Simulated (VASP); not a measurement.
# YTe (P-6m2) in VASP: notebook, part 2 of 2

VASP 6.6.1. The steps go on from the part before.

**3. Relaxation of cell and atoms, PBEsol, collinear spin, typed start, target pressure 12 GPa, at which the enthalpy is minimised**

This run uses another cell than the first one, of 24.75 Å³/atom, 0.924 times its volume.

INCAR reads:

```
ALGO = Normal ; EDIFF = 1E-7
EDIFFG = -0.008 ; ENCUT = 600
GGA = PS ; IBRION = 2
ISIF = 3 ; ISMEAR = 0
ISPIN = 2 ; LASPH = T
LCHARG = F ; LMAXMIX = 4
LORBIT = 11 ; LREAL = F
LWAVE = F ; MAGMOM = 0.26 0
NELM = 150 ; NSW = 70
PREC = Accurate ; PSTRESS = 120.0
SIGMA = 0.1
```

KPOINTS reads:

```
k-points
0
Gamma
  12 12 10
```

POSCAR reads:

```
YTe
1.0
    3.8509185992      0.0000000000      0.0000000000
   -1.9254592996      3.3349933348      0.0000000000
    0.0000000000      0.0000000000      3.8547082363
Y Te
1 1
Direct
    0.3333333333      0.6666666667      0.0000000000
    0.6666666667      0.3333333333      0.5000000000
```

Potentials or basis: VASP PAW PBE potentials, release 64 (Y_sv, Te).

Command:

```
$ cat potpaw_PBE.64/Y_sv/POTCAR potpaw_PBE.64/Te/POTCAR > POTCAR
$ mpirun -np 1 vasp_std > vasp.out
```

OUTCAR:

```text
EDIFF = 1E-7
   EDIFFG = -0.008
   ENCUT = 600
   GGA = PS
   IBRION = 2
   ISIF = 3
   ISMEAR = 0
   ISPIN = 2
   LASPH = T
   LORBIT = 11
   LREAL = F
   NELM = 150
   NSW = 70
   PREC = Accurate
   PSTRESS = 120.0

 ion  position               nearest neighbor table
   1  0.333  0.667  0.000-   2 2.94   2 2.94   2 2.94   2 2.94   2 2.94   2 2.94
   2  0.667  0.333  0.500-   1 2.94   1 2.94   1 2.94   1 2.94   1 2.94   1 2.94

  LATTYP: Found a hexagonal cell.
 ALAT       =     3.8509185992
 C/A-ratio  =     1.0009840865

  Lattice vectors:

 A1 = (   3.8509185992,   0.0000000000,   0.0000000000)
 A2 = (  -1.9254592996,   3.3349933348,   0.0000000000)
 A3 = (   0.0000000000,   0.0000000000,   3.8547082363)

Analysis of symmetry for initial positions (statically):
=====================================================================
 Subroutine PRICEL returns:
 Original cell was already a primitive cell.

 Routine SETGRP: Setting up the symmetry group for a
 hexagonal supercell.

 Subroutine GETGRP returns: Found 12 space group operations
 (whereof 12 operations were pure point group operations)
 out of a pool of 24 trial point group operations.

The static configuration has the point symmetry D_3h.

Analysis of symmetry for dynamics (positions and initial velocities):
=====================================================================
 Subroutine PRICEL returns:
 Original cell was already a primitive cell.

 Routine SETGRP: Setting up the symmetry group for a
 hexagonal supercell.

 Subroutine GETGRP returns: Found 12 space group operations
 (whereof 12 operations were pure point group operations)
 out of a pool of 24 trial point group operations.

The dynamic configuration has the point symmetry D_3h.

Analysis of structural, dynamic, and magnetic symmetry:
=====================================================================
 Subroutine PRICEL returns:
 Original cell was already a primitive cell.

 Routine SETGRP: Setting up the symmetry group for a
 hexagonal supercell.

 Subroutine GETGRP returns: Found 12 space group operations
 (whereof 12 operations were pure point group operations)
 out of a pool of 24 trial point group operations.

The overall configuration has the point symmetry D_3h.

 Subroutine INISYM returns: Found 12 space group operations
 (whereof 12 operations are pure point group operations),
 and found     1 'primitive' translations

----------------------------------------------------------------------------------------

                                     Primitive cell

  volume of cell :      49.5052

  direct lattice vectors                    reciprocal lattice vectors
     3.850918599  0.000000000  0.000000000     0.259678301  0.149925337  0.000000000
    -1.925459300  3.334993335  0.000000000     0.000000000  0.299850674  0.000000000
     0.000000000  0.000000000  3.854708236     0.000000000  0.000000000  0.259423007

  length of vectors
     3.850918599  3.850918599  3.854708236     0.299850674  0.299850674  0.259423007

  position of ions in fractional coordinates (direct lattice)
     0.333333333  0.666666667  0.000000000
     0.666666667  0.333333333  0.500000000

  ion indices of the primitive-cell ions
   primitive index   ion index
                 1           1
                 2           2

[... 74 lines left out ...]
   NSW    =     70    number of steps for IOM
   IBRION =      2    ionic relax: 0-MD 1-quasi-New 2-CG
   NFREE  =      1    steps in history (QN), initial steepest desc. (CG)
   ISIF   =      3    stress and relaxation
   ISYM   =      2    0-nonsym 1-usesym 2-fastsym
   POTIM  = 0.5000    time-step for ionic-motion
   TEBEG  =    0.0;   TEEND  =   0.0 temperature during run
   PSTRESS=  120.0 pullay stress
   NELECT =      17.0000    total number of electrons
   NUPDOWN=      -1.0000    fix difference up-down
   EMIN   =  10.00;   EMAX   =-10.00  energy-range for DOS
   EFERMI =   0.00;   METHOD = LEGACY
   ISMEAR =     0;   SIGMA  =   0.10  broadening in eV -4-tet -1-fermi 0-gaus
   EFERMI_NEDOS =   21; number of points for ismear=-14 and -15
   IALGO  =     38    algorithm
   IMIX   =      4    mixing-type and parameters
     AMIX     =   0.40;   BMIX     =  1.00
     AMIX_MAG =   1.60;   BMIX_MAG =  1.00
  volume/ion in A,a.u.               =      24.75       167.04
  Fermi-wavevector in a.u.,A,eV,Ry     =   1.146412  2.166405 17.881611  1.314261
  Thomas-Fermi vector in A             =   2.283097
   LORBIT       =     11    0 simple, 1 ext, 2 COOP (PROOUT), +10 PAW based schemes
   GGA     = PS    functional components
   LHFCALC =     F    Hartree Fock is set to
   AEXX    =    0.0000 exact exchange contribution
   IVDW    =     0    specifies the selected vdW correction
   LEPSILON=     F    determine dielectric tensor
   LRPA    =     F    only Hartree local field effects (RPA)
 conjugate gradient relaxation of ions
 spin polarized calculation
 Gauss-broadening in eV      SIGMA  =   0.10
  energy-cutoff  :      600.00
  volume of cell :       49.51
 maximum number of plane-waves:      1686
 NGX is ok and might be reduce to    32
   NGX = 15   NGY = 15   NGZ = 15

--------------------------------------- Ionic step        1  -------------------------------------------

 number of electron      17.0000001 magnetization       0.6079750

 Free energy of the ion-electron system (eV)
  ---------------------------------------------------
  ext. energy  EPLUGINS =         0.00000000
  ---------------------------------------------------
  free energy    TOTEN  =       -12.85225481 eV

  energy without entropy =      -12.84729115  energy(sigma->0) =      -12.84977298

------------------------ aborting loop because EDIFF is reached ----------------------------------------

  FORCE on cell =-STRESS in cart. coord.  units (eV):
  Direction    XX          YY          ZZ          XY          YZ          ZX
  --------------------------------------------------------------------------------------
  -------------------------------------------------------------------------------------
  Total        3.4832062      3.4832062      4.1323043      0.0000000      0.0000000     -0.0000000
  in kB      112.7298537    112.7298537    133.7371489      0.0000000      0.0000000     -0.0000000
  external PRESSURE =      -0.2677146 kB  Pullay stress =     120.0000000 kB
[... 139 lines left out ...]
--------------------------------------- Ionic step        5  -------------------------------------------

 number of electron      17.0000000 magnetization       0.6092389

 Free energy of the ion-electron system (eV)
  ---------------------------------------------------
  ext. energy  EPLUGINS =         0.00000000
  ---------------------------------------------------
  free energy    TOTEN  =       -12.84276870 eV

  energy without entropy =      -12.83778890  energy(sigma->0) =      -12.84027880

 E-fermi :   7.3093     XC(G=0): -10.6379

 val. band max:        7.3057828407   @ k =   0.1667   0.0833   0.3000
 cond. band min:       7.3115128650   @ k =   0.3333   0.1667   0.1000
 fundamental gap:      0.0057300244
 Fermi energy:         7.3092610715

 spin component 1

 k-point     1 :       0.0000    0.0000    0.0000
  band No.  band energies     occupation
      1     -35.1499      1.00000
      2     -15.2400      1.00000
      3     -15.1845      1.00000
      4     -15.1845      1.00000
      5      -5.7609      1.00000
      6       5.3206      1.00000
      7       5.3206      1.00000
      8       5.3859      1.00000
      9       5.6835      1.00000
     10      10.0268      0.00000
     11      10.1847      0.00000
     12      10.1847      0.00000
[... 333 lines left out ...]
      1     -35.1302      1.00000
      2     -15.4501      1.00000
      3     -15.2394      1.00000
      4     -15.2148      1.00000
      5      -4.6384      1.00000
      6       2.2577      1.00000
      7       4.2585      1.00000
      8       5.4233      1.00000
      9       6.4768      1.00000
     10       9.6870      0.00000
     11       9.7767      0.00000
     12      10.7206      0.00000

 [... further k-points ...]

 spin component 2

 k-point     1 :       0.0000    0.0000    0.0000
  band No.  band energies     occupation
      1     -35.0159      1.00000
      2     -15.1232      1.00000
      3     -14.9939      1.00000
      4     -14.9939      1.00000
      5      -5.6886      1.00000
      6       5.4937      1.00000
      7       5.5092      1.00000
      8       5.5092      1.00000
      9       6.1531      1.00000
     10      10.3560      0.00000
     11      10.3560      0.00000
     12      10.6220      0.00000
[... 378 lines left out ...]
  energy  without entropy=      -12.8377889043  energy(sigma->0) =      -12.84027880

  enthalpy is  TOTEN    =        -9.1491471293 eV   P V=        3.6936215750

 reached required accuracy - stopping structural energy minimisation

 total charge

# of ion       s       p       d       f       tot
--------------------------------------------------
    1        2.179   6.394   1.224   0.047   9.845
    2        1.342   2.199   0.050   0.000   3.591
--------------------------------------------------
tot          3.520   8.594   1.274   0.047  13.435

 magnetization (x)

# of ion       s       p       d       f       tot
--------------------------------------------------
    1        0.017   0.065   0.254   0.002   0.338
    2       -0.003  -0.016   0.015   0.000  -0.004
--------------------------------------------------
tot          0.014   0.049   0.269   0.002   0.335
```

OSZICAR:

```text
N       E                     dE             d eps       ncg     rms          rms(c)
DAV:   1     0.689102880844E+02    0.68910E+02   -0.86436E+03  5472   0.140E+03
DAV:   2    -0.827052449314E+01   -0.77181E+02   -0.73786E+02  6456   0.263E+02
DAV:   3    -0.130598904166E+02   -0.47894E+01   -0.47346E+01  9648   0.502E+01
[... 49 lines left out ...]
DAV:   4    -0.128427270187E+02   -0.32304E-04   -0.13782E-04  6844   0.784E-02    0.105E-01
DAV:   5    -0.128427609819E+02   -0.33963E-04   -0.52170E-05  8776   0.414E-02    0.291E-02
DAV:   6    -0.128427669399E+02   -0.59580E-05   -0.26078E-05  8900   0.262E-02    0.136E-02
DAV:   7    -0.128427682116E+02   -0.12717E-05   -0.98438E-07  7300   0.710E-03    0.904E-03
DAV:   8    -0.128427687769E+02   -0.56534E-06   -0.17759E-06  9896   0.902E-03    0.173E-03
DAV:   9    -0.128427687043E+02    0.72622E-07   -0.58696E-08  4044   0.201E-03
   5 F= -.91491471E+01 E0= -.91466572E+01  d E =-.141008E-03  mag=     0.6093
```

CONTCAR:

```text
YTe
   1.00000000000000
     3.8183103779518111   -0.0000000000000000   -0.0000000000000000
    -1.9091551889759055    3.3067537868227408    0.0000000000000000
     0.0000000000000000    0.0000000000000000    3.9057878244087658
  Y               Te
     1     1
Direct
     0.3333333332999970    0.6666666667000030    0.0000000000000000
     0.6666666667000030    0.3333333332999970    0.5000000000000000

  0.00000000E+00  0.00000000E+00  0.00000000E+00
  0.00000000E+00  0.00000000E+00  0.00000000E+00
```

It took 11 min on 1 thread of AMD EPYC 7R13 (Zen 3), shared host; peak memory 0.32 GiB.

What came out:

```
Free energy                                            : -12.8428 eV
Relaxed volume                                         : 24.66 Å³/atom
Relaxed cell                                           : a = 3.818 Å, b = 3.818 Å, c = 3.906 Å, α = 90.00°, β = 90.00°, γ = 120.00°
Space group after relaxing (to 0.05 Å)                 : P-6m2 (No. 187)
Energy change on relaxing (the enthalpy is what falls) : +4.7 meV/atom
Ionic steps                                            : 5
Pressure after relaxing                                : 12.0 GPa
Band gap on the k mesh                                 : none (metal or under the smearing width)
Net moment                                             : 0.61 μB per cell
Site moments                                           : Y +0.34; Te -0.00 μB
Valence electrons inside the program's atomic spheres  : Y 9.85; Te 3.59
```

Step by step:
```tsv
step	energy change (eV)	largest force (eV/Å)	pressure (GPa)	volume (Å³)
1	0.0000	0.0000	11.97	49.51
2	-0.0018	0.0000	11.76	49.47
3	-0.0010	0.0000	11.69	49.46
4	0.0272	0.0000	12.53	49.08
5	0.0095	0.0000	12.00	49.32
```

Final structure:
```yaml
crystal:
  lattice:
    - [3.81831, 0.00000, 0.00000]
    - [-1.90916, 3.30675, 0.00000]
    - [0.00000, 0.00000, 3.90579]
  atoms:
    - { symbol: Y, position: [0.33333, 0.66667, 0.00000] }
    - { symbol: Te, position: [0.66667, 0.33333, 0.50000] }
```

Levels at points of the mesh, in eV from the Fermi level:
Spin up:
```tsv
k point	band 6	band 7	band 8	band 9	band 10	band 11	band 12
(0.00, 0.00, 0.00)	-1.99	-1.99	-1.92	-1.63	2.72	2.88	2.88
(0.50, 0.00, 0.00)	-5.93	-2.96	-1.76	-1.20	2.29	3.80	4.00
(0.00, 0.00, 0.50)	-6.45	-1.36	-1.36	0.90	0.90	2.83	2.93
(0.50, 0.00, 0.50)	-4.76	-4.72	-3.01	-0.48	3.22	4.00	4.03
```
Spin down:
```csv
k point,band 5,band 6,band 7,band 8,band 9,band 10,band 11,band 12
"(0.00, 0.00, 0.00)",-13.00,-1.82,-1.80,-1.80,-1.16,3.05,3.05,3.31
"(0.50, 0.00, 0.00)",-11.49,-5.77,-2.84,-1.70,-0.74,2.47,4.12,4.35
"(0.00, 0.00, 0.50)",-11.72,-6.14,-1.30,-1.30,1.35,1.35,3.08,3.08
"(0.50, 0.00, 0.50)",-11.42,-4.62,-4.61,-2.93,0.36,3.41,4.17,4.34
```

Caveat: the cell is relaxed towards a set pressure, so the enthalpy falls and the energy may rise; the PAW data sets were made with another functional, which shifts forces and pressure a little.

**4. Relaxation of cell and atoms, PBEsol, collinear spin, typed start**

This run uses another cell than the first one, of 29.70 Å³/atom, 1.108 times its volume.

INCAR reads:

```
PREC     = Accurate       # precision mode
ENCUT    = 600            # plane-wave cutoff, eV
EDIFF    = 1E-6           # SCF threshold, eV
ISMEAR   = 0              # smearing method
SIGMA    = 0.1            # smearing width, eV
LREAL    = False          # projectors in reciprocal space
LASPH    = True           # aspherical terms in the spheres
NELM     = 150            # most SCF steps
ALGO     = Normal         # electronic algorithm
ISIF     = 3              # what is computed and relaxed
LWAVE    = False          # write WAVECAR
LCHARG   = False          # write CHGCAR
ISPIN    = 2              # spin polarisation
MAGMOM   = 0.31 0         # initial moments
LORBIT   = 11             # projections on sites
LMAXMIX  = 4              # l up to which the mixer works
GGA      = PS             # functional
IBRION   = 2              # ionic algorithm
NSW      = 100            # ionic steps
EDIFFG   = -0.005         # ionic threshold
```

KPOINTS reads:

```
regular mesh
0
Gamma
  12 12 10
```

POSCAR reads:

```
YTe
1.0
    4.1090938522      0.0000000000      0.0000000000
   -2.0545469261      3.5585796626      0.0000000000
    0.0000000000      0.0000000000      4.0616660100
Y Te
1 1
Direct
    0.3333333300      0.6666666700      0.0000000000
    0.6666666700      0.3333333300      0.5000000000
```

Command:

```
$ cat potpaw_PBE.64/Y_sv/POTCAR potpaw_PBE.64/Te/POTCAR > POTCAR
$ mpirun -np 1 vasp_std > vasp.out
```

Wall time 5.9 min (1 thread of Intel Xeon 6975P-C (Granite Rapids), shared host); peak memory 0.4 GiB.

The run converged. Its results:

* Free energy: -13.0902 eV
* Relaxed volume: 28.37 Å³/atom
* Relaxed cell: a = 4.047 Å, b = 4.047 Å, c = 4.000 Å, α = 90.00°, β = 90.00°, γ = 120.00°
* Space group after relaxing (to 0.05 Å): P-6m2 (No. 187)
* Energy gained by relaxing: 12.0 meV/atom
* Ionic steps: 8
* Pressure after relaxing: 0.0 GPa
* Band gap on the k mesh: none (metal or under the smearing width)
* Net moment: 0.67 μB per cell
* Site moments: Y +0.35; Te -0.01 μB
* Valence electrons inside the program's atomic spheres: Y 9.53; Te 3.50

Step by step:
| step | energy change (eV) | largest force (eV/Å) | pressure (GPa) | volume (Å³) |
| --- | --- | --- | --- | --- |
| 1 | 0.0000 | 0.0000 | -2.78 | 59.39 |
| 2 | -0.0120 | 0.0000 | 2.21 | 55.07 |
| 3 | -0.0239 | 0.0000 | -0.02 | 56.80 |
| 4 | -0.0239 | 0.0000 | 0.04 | 56.75 |
| 5 | -0.0240 | 0.0000 | 0.06 | 56.71 |
| 6 | -0.0240 | 0.0000 | 0.07 | 56.69 |
| 7 | -0.0240 | 0.0000 | -0.06 | 56.79 |
| 8 | -0.0240 | 0.0000 | 0.00 | 56.74 |

Final structure:
```
Y Te
1.0
     4.04722    0.00000    0.00000
    -2.02361    3.50499    0.00000
     0.00000    0.00000    3.99968
Y Te
1 1
Direct
  0.33333 0.66667 0.00000
  0.66667 0.33333 0.50000
```

Levels at points of the mesh, in eV from the Fermi level:
Spin up:
```csv
k point,band 5,band 6,band 7,band 8,band 9,band 10,band 11,band 12
"(0.00, 0.00, 0.00)",-12.64,-2.24,-2.24,-1.97,-1.37,1.61,2.44,2.44
"(0.50, 0.00, 0.00)",-11.56,-5.56,-2.71,-2.13,-1.04,1.98,3.13,3.20
"(0.00, 0.00, 0.50)",-11.65,-6.11,-1.71,-1.71,0.70,0.70,2.41,2.41
"(0.50, 0.00, 0.50)",-11.36,-4.69,-4.44,-3.02,-0.57,2.61,3.20,3.58
```
Spin down:
| k point | band 4 | band 5 | band 6 | band 7 | band 8 | band 9 | band 10 | band 11 | band 12 |
| --- | --- | --- | --- | --- | --- | --- | --- | --- | --- |
| (0.00, 0.00, 0.00) | -22.86 | -12.58 | -2.07 | -2.07 | -1.88 | -0.86 | 2.17 | 2.63 | 2.63 |
| (0.50, 0.00, 0.00) | -22.87 | -11.53 | -5.37 | -2.60 | -2.05 | -0.54 | 2.18 | 3.42 | 3.60 |
| (0.00, 0.00, 0.50) | -22.84 | -11.62 | -5.79 | -1.65 | -1.65 | 1.17 | 1.17 | 2.57 | 2.57 |
| (0.50, 0.00, 0.50) | -22.88 | -11.34 | -4.53 | -4.34 | -2.93 | 0.30 | 2.83 | 3.55 | 3.79 |

Caveat: the PAW data sets were made with another functional, which shifts forces and pressure a little. Spin-orbit coupling is left out, which matters for the levels of Te.

**5. Summary**

| cell | target pressure | gap on the mesh (eV) | pressure (GPa) | moment (μB) |
| --- | --- | --- | --- | --- |
| relaxed to 4 GPa | 4 GPa | none | 4.0 | 0.65 |
| relaxed to 12 GPa | 12 GPa | none | 12.0 | 0.61 |
| relaxed | - | none | 0.0 | 0.67 |

Alike in all rows: task relaxation of cell and atoms; level PBEsol; potentials or basis VASP PAW PBE potentials, release 64 (Y_sv, Te); spin collinear, typed start; k mesh 12 × 12 × 10; cutoff (eV) 600; smearing gaussian 0.1 eV.

Caveats: the PAW data sets were made with another functional, which shifts forces and pressure a little; the cell is relaxed towards a set pressure, so the enthalpy falls and the energy may rise (some runs).

Absolute energies hang on the potentials; compare differences alone.
